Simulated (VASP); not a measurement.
# SbPb (I4mm) in VASP: single point with PBEsol

Aim: the single point of SbPb with PBEsol.

All numbers are computed with VASP 6.6.1; they aren't measurements. Logs are shortened: lines on timing, memory, paths and dates and some standing lists are left out, and cuts for length are marked.

### 1 The cell of the first run

Symmetry: I4mm, No. 107, tetragonal system. Conventional cell: a = 4.471 Å, b = 4.471 Å, c = 6.322 Å, α = 90.00°, β = 90.00°, γ = 90.00°. Within 4.1 Å of Sb (site symmetry 4mm) lie 6 Pb at 3.14 to 3.18 Å. Within 4.1 Å of Pb (site symmetry 4mm) lie 6 Sb at 3.14 to 3.18 Å.

### 2 Single point, PBEsol

Contents of INCAR:

```
ALGO     = Normal         # electronic algorithm
EDIFF    = 1E-6           # SCF threshold, eV
ENCUT    = 500            # plane-wave cutoff, eV
GGA      = PS             # functional
GGA_COMPAT= F            
ISIF     = 2              # what is computed and relaxed
ISMEAR   = -1             # smearing method
LASPH    = T              # aspherical terms in the spheres
LCHARG   = F              # write CHGCAR
LREAL    = F              # projectors in reciprocal space
LWAVE    = F              # write WAVECAR
NBANDS   = 16             # bands
NELM     = 120            # most SCF steps
PREC     = Accurate       # precision mode
SIGMA    = 0.1            # smearing width, eV
```

Contents of KPOINTS:

```
k-points
0
Gamma
  7 7 7
```

Contents of POSCAR:

```
SbPb
1.0
    0.0000000000      3.1612433100      3.1612433100
    3.1612433100      0.0000000000      3.1612433100
    3.1612433100      3.1612433100      0.0000000000
Sb Pb
1 1
Direct
    0.5031633123      0.5031633123      0.4968366877
    0.0000000000      0.0000000000      0.0000000000
```

Potentials or basis: VASP PAW PBE potentials, release 64 (Sb, Pb_d).

On the command line:

```sh
$ cat potpaw_PBE.64/Sb/POTCAR potpaw_PBE.64/Pb_d/POTCAR > POTCAR
$ mpirun -np 1 vasp_std > vasp.out
```

OUTCAR:

```text
EDIFF = 1E-6
   ENCUT = 500
   GGA = PS
   ISIF = 2
   ISMEAR = -1
   LASPH = T
   LREAL = F
   NELM = 120
   PREC = Accurate

 ion  position               nearest neighbor table
   1  0.503  0.503  0.497-   2 3.14   2 3.16   2 3.16   2 3.16   2 3.16   2 3.18
   2  0.000  0.000  0.000-   1 3.14   1 3.16   1 3.16   1 3.16   1 3.16   1 3.18

  LATTYP: Found a face centered cubic cell.
 ALAT       =     6.3224866200

  Lattice vectors:

 A1 = (   0.0000000000,   3.1612433100,   3.1612433100)
 A2 = (   3.1612433100,   0.0000000000,   3.1612433100)
 A3 = (   3.1612433100,   3.1612433100,   0.0000000000)

Analysis of symmetry for initial positions (statically):
=====================================================================
 Subroutine PRICEL returns:
 Original cell was already a primitive cell.

 Routine SETGRP: Setting up the symmetry group for a
 face centered cubic supercell.

 Subroutine GETGRP returns: Found  8 space group operations
 (whereof  8 operations were pure point group operations)
 out of a pool of 48 trial point group operations.

The static configuration has the point symmetry C_4v.

Analysis of symmetry for dynamics (positions and initial velocities):
=====================================================================
 Subroutine PRICEL returns:
 Original cell was already a primitive cell.

 Routine SETGRP: Setting up the symmetry group for a
 face centered cubic supercell.

 Subroutine GETGRP returns: Found  8 space group operations
 (whereof  8 operations were pure point group operations)
 out of a pool of 48 trial point group operations.

The dynamic configuration has the point symmetry C_4v.

 Subroutine INISYM returns: Found  8 space group operations
 (whereof  8 operations are pure point group operations),
 and found     1 'primitive' translations

----------------------------------------------------------------------------------------

                                     Primitive cell

  volume of cell :      63.1835

  direct lattice vectors                    reciprocal lattice vectors
     0.000000000  3.161243310  3.161243310    -0.158165617  0.158165617  0.158165617
     3.161243310  0.000000000  3.161243310     0.158165617 -0.158165617  0.158165617
     3.161243310  3.161243310  0.000000000     0.158165617  0.158165617 -0.158165617

[... 79 lines left out ...]
   LSORBIT =      F    spin-orbit coupling
   LASPH  =      T    aspherical Exc in radial PAW
   ENCUT  =  500.0 eV  36.75 Ry    6.06 a.u.   8.15  8.15  8.15*2*pi/ulx,y,z
   NELM   =    120;   NELMIN=  2; NELMDL= -5     # of ELM steps
   EDIFF  = 0.1E-05   stopping-criterion for ELM
   LREAL  =      F    real-space projection
   EDIFFG = 0.1E-04   stopping-criterion for IOM
   NSW    =      0    number of steps for IOM
   IBRION =     -1    ionic relax: 0-MD 1-quasi-New 2-CG
   NFREE  =      0    steps in history (QN), initial steepest desc. (CG)
   ISIF   =      2    stress and relaxation
   ISYM   =      2    0-nonsym 1-usesym 2-fastsym
   POTIM  = 0.5000    time-step for ionic-motion
   TEBEG  =    0.0;   TEEND  =   0.0 temperature during run
   PSTRESS=    0.0 pullay stress
   NELECT =      19.0000    total number of electrons
   NUPDOWN=      -1.0000    fix difference up-down
   EMIN   =  10.00;   EMAX   =-10.00  energy-range for DOS
   EFERMI =   0.00;   METHOD = LEGACY
   ISMEAR =    -1;   SIGMA  =   0.10  broadening in eV -4-tet -1-fermi 0-gaus
   EFERMI_NEDOS =   21; number of points for ismear=-14 and -15
   IALGO  =     38    algorithm
   IMIX   =      4    mixing-type and parameters
     AMIX     =   0.40;   BMIX     =  1.00
     AMIX_MAG =   1.60;   BMIX_MAG =  1.00
  volume/ion in A,a.u.               =      31.59       213.19
  Fermi-wavevector in a.u.,A,eV,Ry     =   1.096793  2.072639 16.367203  1.202955
  Thomas-Fermi vector in A             =   2.233142
   LORBIT       =      0    0 simple, 1 ext, 2 COOP (PROOUT), +10 PAW based schemes
   GGA     = PS    functional components
   LHFCALC =     F    Hartree Fock is set to
   AEXX    =    0.0000 exact exchange contribution
   IVDW    =     0    specifies the selected vdW correction
   LEPSILON=     F    determine dielectric tensor
   LRPA    =     F    only Hartree local field effects (RPA)
 non-spin polarized calculation
  energy-cutoff  :      500.00
  volume of cell :       63.18
 maximum number of plane-waves:      1639
 NGX is ok and might be reduce to    36
   NGX = 17   NGY = 17   NGZ = 17

 number of electron      18.9999999 magnetization

 Free energy of the ion-electron system (eV)
  ---------------------------------------------------
  ext. energy  EPLUGINS =         0.00000000
  ---------------------------------------------------
  free energy    TOTEN  =        -8.40562237 eV

  energy without entropy =       -8.35960443  energy(sigma->0) =       -8.38261340

 E-fermi :   6.1854     XC(G=0):  -9.7706

 val. band max:        6.1750286966   @ k =   0.4286   0.0000   0.0000
 cond. band min:       6.2403259400   @ k =   0.0000  -0.1429   0.1429
 fundamental gap:      0.0652972433
 Fermi energy:         6.1853973164

 k-point     1 :       0.0000    0.0000    0.0000
  band No.  band energies     occupation
      1     -10.4700      2.00000
      2     -10.4699      2.00000
      3     -10.4462      2.00000
      4     -10.4461      2.00000
      5     -10.4461      2.00000
      6      -5.4415      2.00000
[... 433 lines left out ...]
      3     -10.4338      2.00000
      4     -10.4336      2.00000
      5     -10.4242      2.00000
      6      -3.2103      2.00000
[... 8 lines left out ...]
     15      13.8611      0.00000
     16      13.9162      0.00000

 [... further k-points ...]

------------------------ aborting loop because EDIFF is reached ----------------------------------------

  FORCE on cell =-STRESS in cart. coord.  units (eV):
  Direction    XX          YY          ZZ          XY          YZ          ZX
  --------------------------------------------------------------------------------------
  -------------------------------------------------------------------------------------
  Total       -0.5242491     -0.5242491     -0.5125435      0.0000000      0.0000000      0.0000000
  in kB      -13.2936570    -13.2936570    -12.9968331      0.0000000      0.0000000      0.0000000
  external PRESSURE =     -13.1947157 kB  Pullay stress =       0.0000000 kB

 VOLUME and BASIS-vectors are now :
 -----------------------------------------------------------------------------
  energy-cutoff  :      500.00
  volume of cell :       63.18
      direct lattice vectors                 reciprocal lattice vectors
     0.000000000  3.161243310  3.161243310    -0.158165617  0.158165617  0.158165617
     3.161243310  0.000000000  3.161243310     0.158165617 -0.158165617  0.158165617
     3.161243310  3.161243310  0.000000000     0.158165617  0.158165617 -0.158165617

 POSITION                                       TOTAL-FORCE (eV/Angst)
 -----------------------------------------------------------------------------------
      3.16124      3.16124      3.18124         0.000000      0.000000     -0.043311
      0.00000      0.00000      0.00000         0.000000      0.000000      0.043311
 -----------------------------------------------------------------------------------
    total drift:                                0.000000      0.000000      0.000060

  FREE ENERGIE OF THE ION-ELECTRON SYSTEM (eV)
  ---------------------------------------------------
  free  energy   TOTEN  =        -8.4056223741 eV

  energy  without entropy=       -8.3596044265  energy(sigma->0) =       -8.38261340
```

Wall time 35 s (1 thread of Intel Xeon 8481C, shared host); peak memory 0.22 GiB.

What came out:

```
Free energy            : -8.4056 eV
Pressure               : -1.3 GPa
Largest force          : 0.043 eV/Å
Band gap on the k mesh : zero (an odd number of electrons rules out a gap without spin polarisation)
```

Forces in eV/Å, atoms in the order of the input:
```
Sb   0.000  0.000 -0.043
Pb   0.000  0.000  0.043
```

Levels at points of the mesh, in eV from the Fermi level:
| k point | band 7 | band 8 | band 9 | band 10 | band 11 | band 12 | band 13 | band 14 |
| --- | --- | --- | --- | --- | --- | --- | --- | --- |
| (0.00, 0.00, 0.00) | -4.09 | -0.64 | -0.64 | -0.64 | 4.55 | 4.55 | 4.55 | 5.82 |

Caveat: the PAW data sets were made with another functional, which shifts forces and pressure a little; spin-orbit coupling is left out, which moves the levels of the heavy elements; an odd number of electrons without spin polarisation forces a metal; a magnetic or distorted state may lie lower.

The gap in the log of VASP goes by the Fermi energy; the results here count the filled bands.